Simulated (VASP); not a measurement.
# ScIr (Cm) in VASP: single point with r2SCAN

Aim: the single point of ScIr with r2SCAN.

Program: VASP 6.6.1. These are calculated values, not measurements. Logs are shortened: lines on timing, memory, paths and dates and some standing lists are left out, and cuts for length are marked.

## Step 1: The cell of the first run

Symmetry: Cm, No. 8, monoclinic system. The conventional cell has a = 4.534 Å, b = 4.534 Å, c = 3.206 Å, α = 90.00°, β = 90.00°, γ = 90.00°. Sc (site symmetry m) has 8 Ir at 2.36 to 3.20 Å and 6 Sc at 3.21 Å within 3.3 Å. Ir (site symmetry m) has 8 Sc at 2.36 to 3.20 Å and 6 Ir at 3.21 Å within 3.3 Å.

## Step 2: Single point, r2SCAN (atom 2 (Ir) moved by (-0.300, -0.300) A along [1 1 0] and z)

Contents of POSCAR:

```
ScIr
1.0
    3.2060000000      0.0000000000      0.0000000000
    0.0000000000      3.2060000000      0.0000000000
    0.0000000000      0.0000000000      3.2060000000
Sc Ir
1 1
Direct
    0.5000000000      0.5000000000      0.5000000000
   -0.0661671972     -0.0661671972     -0.0935745477
```

Contents of INCAR.step1:

```
SYSTEM = ScIr
PREC     = Accurate       ! precision mode
ENCUT    = 550            ! plane-wave cutoff, eV
ISMEAR   = 0              ! smearing method
SIGMA    = 0.15           ! smearing width, eV
LREAL    = .FALSE.        ! projectors in reciprocal space
LASPH    = .TRUE.         ! aspherical terms in the spheres
NELM     = 120            ! most SCF steps
NBANDS   = 17             ! bands
GGA      = PE             ! functional
ALGO     = Normal         ! electronic algorithm
EDIFF    = 1E-5           ! SCF threshold, eV
LWAVE    = .TRUE.         ! write WAVECAR
LCHARG   = .FALSE.        ! write CHGCAR
GGA_COMPAT= .FALSE.
```

Contents of INCAR.step2:

```
SYSTEM = ScIr
PREC     = Accurate       ! precision mode
ENCUT    = 550            ! plane-wave cutoff, eV
EDIFF    = 1E-6           ! SCF threshold, eV
ISMEAR   = 0              ! smearing method
SIGMA    = 0.15           ! smearing width, eV
LREAL    = .FALSE.        ! projectors in reciprocal space
LASPH    = .TRUE.         ! aspherical terms in the spheres
NELM     = 120            ! most SCF steps
ALGO     = Normal         ! electronic algorithm
ISIF     = 2              ! what is computed and relaxed
LWAVE    = .FALSE.        ! write WAVECAR
LCHARG   = .FALSE.        ! write CHGCAR
METAGGA  = R2SCAN         ! meta-GGA
LMIXTAU  = .TRUE.       
NBANDS   = 17             ! bands
ISTART   = 1            
GGA_COMPAT= .FALSE.
```

Contents of KPOINTS:

```
regular mesh
0
G
  14 14 14
  0 0 0
```

Potentials or basis: VASP PAW PBE potentials, release 64 (Sc_sv, Ir).

Run with:

```console
$ cat potpaw_PBE.64/Sc_sv/POTCAR potpaw_PBE.64/Ir/POTCAR > POTCAR
$ cp INCAR.step1 INCAR
$ mpirun -np 1 vasp_std > vasp.out
$ cp INCAR.step2 INCAR
$ mpirun -np 1 vasp_std > vasp.out
```

OUTCAR:

```text
SYSTEM = ScIr
   PREC = Accurate
   ENCUT = 550
   EDIFF = 1E-6
   ISMEAR = 0
   LREAL = .FALSE.
   LASPH = .TRUE.
   NELM = 120
   ISIF = 2
   METAGGA = R2SCAN
   ISTART = 1

 ion  position               nearest neighbor table
   1  0.500  0.500  0.500-   2 2.36   2 2.63   2 2.63   2 2.74   2 2.88   2 2.98   2 2.98   2 3.20

   2  0.934  0.934  0.906-   1 2.36   1 2.63   1 2.63   1 2.74   1 2.88   1 2.98   1 2.98   1 3.20

  LATTYP: Found a simple cubic cell.
 ALAT       =     3.2060000000

  Lattice vectors:

 A1 = (   3.2060000000,   0.0000000000,   0.0000000000)
 A2 = (   0.0000000000,   3.2060000000,   0.0000000000)
 A3 = (   0.0000000000,   0.0000000000,   3.2060000000)

Analysis of symmetry for initial positions (statically):
=====================================================================
 Subroutine PRICEL returns:
 Original cell was already a primitive cell.

 Routine SETGRP: Setting up the symmetry group for a
 simple cubic supercell.

 Subroutine GETGRP returns: Found  2 space group operations
 (whereof  2 operations were pure point group operations)
 out of a pool of 48 trial point group operations.

The static configuration has the point symmetry C_1h.

Analysis of symmetry for dynamics (positions and initial velocities):
=====================================================================
 Subroutine PRICEL returns:
 Original cell was already a primitive cell.

 Routine SETGRP: Setting up the symmetry group for a
 simple cubic supercell.

 Subroutine GETGRP returns: Found  2 space group operations
 (whereof  2 operations were pure point group operations)
 out of a pool of 48 trial point group operations.

The dynamic configuration has the point symmetry C_1h.

 Subroutine INISYM returns: Found  2 space group operations
 (whereof  2 operations are pure point group operations),
 and found     1 'primitive' translations

----------------------------------------------------------------------------------------

                                     Primitive cell

  volume of cell :      32.9527

  direct lattice vectors                    reciprocal lattice vectors
     3.206000000  0.000000000  0.000000000     0.311915159  0.000000000  0.000000000
     0.000000000  3.206000000  0.000000000     0.000000000  0.311915159  0.000000000
     0.000000000  0.000000000  3.206000000     0.000000000  0.000000000  0.311915159

  length of vectors
     3.206000000  3.206000000  3.206000000     0.311915159  0.311915159  0.311915159

  position of ions in fractional coordinates (direct lattice)
     0.500000000  0.500000000  0.500000000
     0.933832803  0.933832803  0.906425452

  ion indices of the primitive-cell ions
   primitive index   ion index
                 1           1
                 2           2

----------------------------------------------------------------------------------------

 KPOINTS: regular mesh

Automatic generation of k-mesh.
 Grid dimensions read from file:
 generate k-points for:   14   14   14

 Generating k-lattice:

  Cartesian coordinates                     Fractional coordinates (reciprocal lattice)
     0.022279654  0.000000000  0.000000000     0.071428571  0.000000000  0.000000000
     0.000000000  0.022279654  0.000000000     0.000000000  0.071428571  0.000000000
     0.000000000  0.000000000  0.022279654     0.000000000  0.000000000  0.071428571

  Length of vectors
     0.022279654  0.022279654  0.022279654

  Shift w.r.t. Gamma in fractional coordinates (k-lattice)
     0.000000000  0.000000000  0.000000000

 Subroutine IBZKPT returns following result:
 ===========================================

 Found    744 irreducible k-points:

 Following reciprocal coordinates:
            Coordinates               Weight
  0.000000  0.000000  0.000000      1.000000
  0.071429  0.000000  0.000000      4.000000
  0.000000  0.000000  0.071429      2.000000
  0.142857  0.000000  0.000000      4.000000
  0.000000  0.000000  0.142857      2.000000
  0.214286  0.000000  0.000000      4.000000
[... 16 lines left out ...]
 -0.071429  0.142857  0.000000      4.000000
 -0.142857  0.000000  0.071429      4.000000
 [... further k-points ...]
   k-points           NKPTS =    744   k-points in BZ     NKDIM =    744   number of bands    NBANDS=     17
   number of dos      NEDOS =    301   number of ions     NIONS =      2
   total plane-waves  NPLWV =  21952
   dimension x,y,z NGX =    28 NGY =   28 NGZ =   28
   dimension x,y,z NGXF=    56 NGYF=   56 NGZF=   56
   ions per type =               1   1
   NGX,Y,Z   is equivalent  to a cutoff of  14.52, 14.52, 14.52 a.u.
   NGXF,Y,Z  is equivalent  to a cutoff of  29.04, 29.04, 29.04 a.u.
 SYSTEM =  ScIr
   PREC   = accura    normal or accurate (medium, high low for compatibility)
   ISTART =      1    job   : 0-new  1-cont  2-samecut
   ICHARG =      0    charge: 1-file 2-atom 10-const
   ISPIN  =      1    spin polarized calculation?
   LNONCOLLINEAR =      F non collinear calculations
   LSORBIT =      F    spin-orbit coupling
   LASPH  =      T    aspherical Exc in radial PAW
   ENCUT  =  550.0 eV  40.42 Ry    6.36 a.u.   6.13  6.13  6.13*2*pi/ulx,y,z
   NELM   =    120;   NELMIN=  2; NELMDL=  0     # of ELM steps
   EDIFF  = 0.1E-05   stopping-criterion for ELM
   LREAL  =      F    real-space projection
[... 7 lines left out ...]
   TEBEG  =    0.0;   TEEND  =   0.0 temperature during run
   PSTRESS=    0.0 pullay stress
   NELECT =      20.0000    total number of electrons
   NUPDOWN=      -1.0000    fix difference up-down
   EMIN   =  10.00;   EMAX   =-10.00  energy-range for DOS
   EFERMI =   0.00;   METHOD = LEGACY
   ISMEAR =     0;   SIGMA  =   0.15  broadening in eV -4-tet -1-fermi 0-gaus
   EFERMI_NEDOS =   21; number of points for ismear=-14 and -15
   IALGO  =     38    algorithm
   IMIX   =      4    mixing-type and parameters
     AMIX     =   0.40;   BMIX     =  1.00
     AMIX_MAG =   1.60;   BMIX_MAG =  1.00
  volume/ion in A,a.u.               =      16.48       111.19
  Fermi-wavevector in a.u.,A,eV,Ry     =   1.386079  2.619309 26.139716  1.921215
  Thomas-Fermi vector in A             =   2.510429
   LORBIT       =      0    0 simple, 1 ext, 2 COOP (PROOUT), +10 PAW based schemes
   METAGGA = R2SCAN    functional components
   LHFCALC =     F    Hartree Fock is set to
   AEXX    =    0.0000 exact exchange contribution
   IVDW    =     0    specifies the selected vdW correction
   LEPSILON=     F    determine dielectric tensor
   LRPA    =     F    only Hartree local field effects (RPA)
 non-spin polarized calculation
 Gauss-broadening in eV      SIGMA  =   0.15
  energy-cutoff  :      550.00
  volume of cell :       32.95
 maximum number of plane-waves:       992
 NGX is ok and might be reduce to    28
   NGX = 13   NGY = 13   NGZ = 13

 number of electron      19.9999998 magnetization

 Free energy of the ion-electron system (eV)
  ---------------------------------------------------
  ext. energy  EPLUGINS =         0.00000000
  ---------------------------------------------------
  free energy    TOTEN  =       -65.34561266 eV

  energy without entropy =      -65.33496022  energy(sigma->0) =      -65.34028644

 E-fermi :   7.2281     XC(G=0): -13.2592

 val. band max:        7.2278861642   @ k =   0.2857   0.5000   0.4286
 cond. band min:       7.2301342566   @ k =  -0.0714   0.5000   0.3571
 fundamental gap:      0.0022480924
 Fermi energy:         7.2281222262

 k-point     1 :       0.0000    0.0000    0.0000
  band No.  band energies     occupation
      1     -43.8014      2.00000
      2     -21.4582      2.00000
      3     -21.3893      2.00000
      4     -21.3858      2.00000
      5      -0.9774      2.00000
      6       2.0119      2.00000
[... 9 lines left out ...]
     16      16.4942      0.00000
     17      16.7050      0.00000

 k-point     2 :       0.0714    0.0000    0.0000
  band No.  band energies     occupation
      1     -43.7998      2.00000
      2     -21.4634      2.00000
      3     -21.3975      2.00000
      4     -21.3870      2.00000
      5      -0.8709      2.00000
      6       2.0736      2.00000
[... 9 lines left out ...]
     16      16.1527      0.00000
     17      16.8977      0.00000

 k-point     3 :       0.0000    0.0000    0.0714
  band No.  band energies     occupation
      1     -43.7998      2.00000
      2     -21.4658      2.00000
      3     -21.3970      2.00000
      4     -21.3849      2.00000
      5      -0.8715      2.00000
      6       2.0393      2.00000
[... 9 lines left out ...]
     16      16.5824      0.00000
     17      16.8978      0.00000

 k-point     4 :       0.1429    0.0000    0.0000
  band No.  band energies     occupation
      1     -43.7953      2.00000
      2     -21.4884      2.00000
      3     -21.4157      2.00000
      4     -21.3842      2.00000
      5      -0.5606      2.00000
      6       2.2027      2.00000
[... 9 lines left out ...]
     16      15.1335      0.00000
     17      17.5156      0.00000
[... 343 lines left out ...]
      1     -43.7939      2.00000
      2     -21.5006      2.00000
      3     -21.4134      2.00000
      4     -21.3878      2.00000
      5      -0.4648      2.00000
      6       2.1854      2.00000
[... 9 lines left out ...]
     16      15.8082      0.00000
     17      17.1893      0.00000

 k-point    23 :      -0.0714    0.1429    0.0000
  band No.  band energies     occupation
      1     -43.7939      2.00000
      2     -21.4862      2.00000
      3     -21.4240      2.00000
      4     -21.3909      2.00000
      5      -0.4576      2.00000
      6       2.2694      2.00000
[... 9 lines left out ...]
     16      15.2943      0.00000
     17      17.0278      0.00000

 k-point    24 :      -0.1429    0.0000    0.0714
  band No.  band energies     occupation
      1     -43.7939      2.00000
      2     -21.4866      2.00000
      3     -21.4267      2.00000
      4     -21.3876      2.00000
      5      -0.4578      2.00000
      6       2.2367      2.00000
[... 9 lines left out ...]
     16      15.2687      0.00000
     17      17.1689      0.00000

 [... further k-points ...]

------------------------ aborting loop because EDIFF is reached ----------------------------------------

  FORCE on cell =-STRESS in cart. coord.  units (eV):
  Direction    XX          YY          ZZ          XY          YZ          ZX
  --------------------------------------------------------------------------------------
  -------------------------------------------------------------------------------------
  Total        2.9740480      2.9740480      2.1894358      0.9648669      1.1835249      1.1835224
  in kB      144.5999054    144.5999054    106.4516120     46.9123763     57.5436512     57.5435316
  external PRESSURE =     131.8838076 kB  Pullay stress =       0.0000000 kB

 VOLUME and BASIS-vectors are now :
 -----------------------------------------------------------------------------
  energy-cutoff  :      550.00
  volume of cell :       32.95
      direct lattice vectors                 reciprocal lattice vectors
     3.206000000  0.000000000  0.000000000     0.311915159  0.000000000  0.000000000
     0.000000000  3.206000000  0.000000000     0.000000000  0.311915159  0.000000000
     0.000000000  0.000000000  3.206000000     0.000000000  0.000000000  0.311915159

 POSITION                                       TOTAL-FORCE (eV/Angst)
 -----------------------------------------------------------------------------------
      1.60300      1.60300      1.60300        -1.903839     -1.903839     -2.429156
      2.99387      2.99387      2.90600         1.903839      1.903839      2.429156
 -----------------------------------------------------------------------------------
    total drift:                                0.000417      0.000417      0.000615

  FREE ENERGIE OF THE ION-ELECTRON SYSTEM (eV)
  ---------------------------------------------------
  free  energy   TOTEN  =       -65.3456126650 eV

  energy  without entropy=      -65.3349602173  energy(sigma->0) =      -65.34028644
```

Wall time 19 min (1 thread of Intel Xeon 8259CL, shared host); peak memory 0.58 GiB.

Results:

* Free energy: -65.3456 eV
* Pressure: 13.2 GPa
* Largest force: 3.626 eV/Å
* Band gap on the k mesh: zero (bands 10 and 11 overlap by 0.35 eV)

Forces in eV/Å, atoms in the order of the input:
```
Sc  -1.904 -1.904 -2.429
Ir   1.904  1.904  2.429
```

Caveat: the cell differs from its parent crystal (atom 2 (Ir) moved by (-0.300, -0.300) A along [1 1 0] and z); the cell stands under pressure; the PAW data sets were made with another functional, which shifts forces and pressure a little; spin-orbit coupling is left out, which moves the levels of the heavy elements.
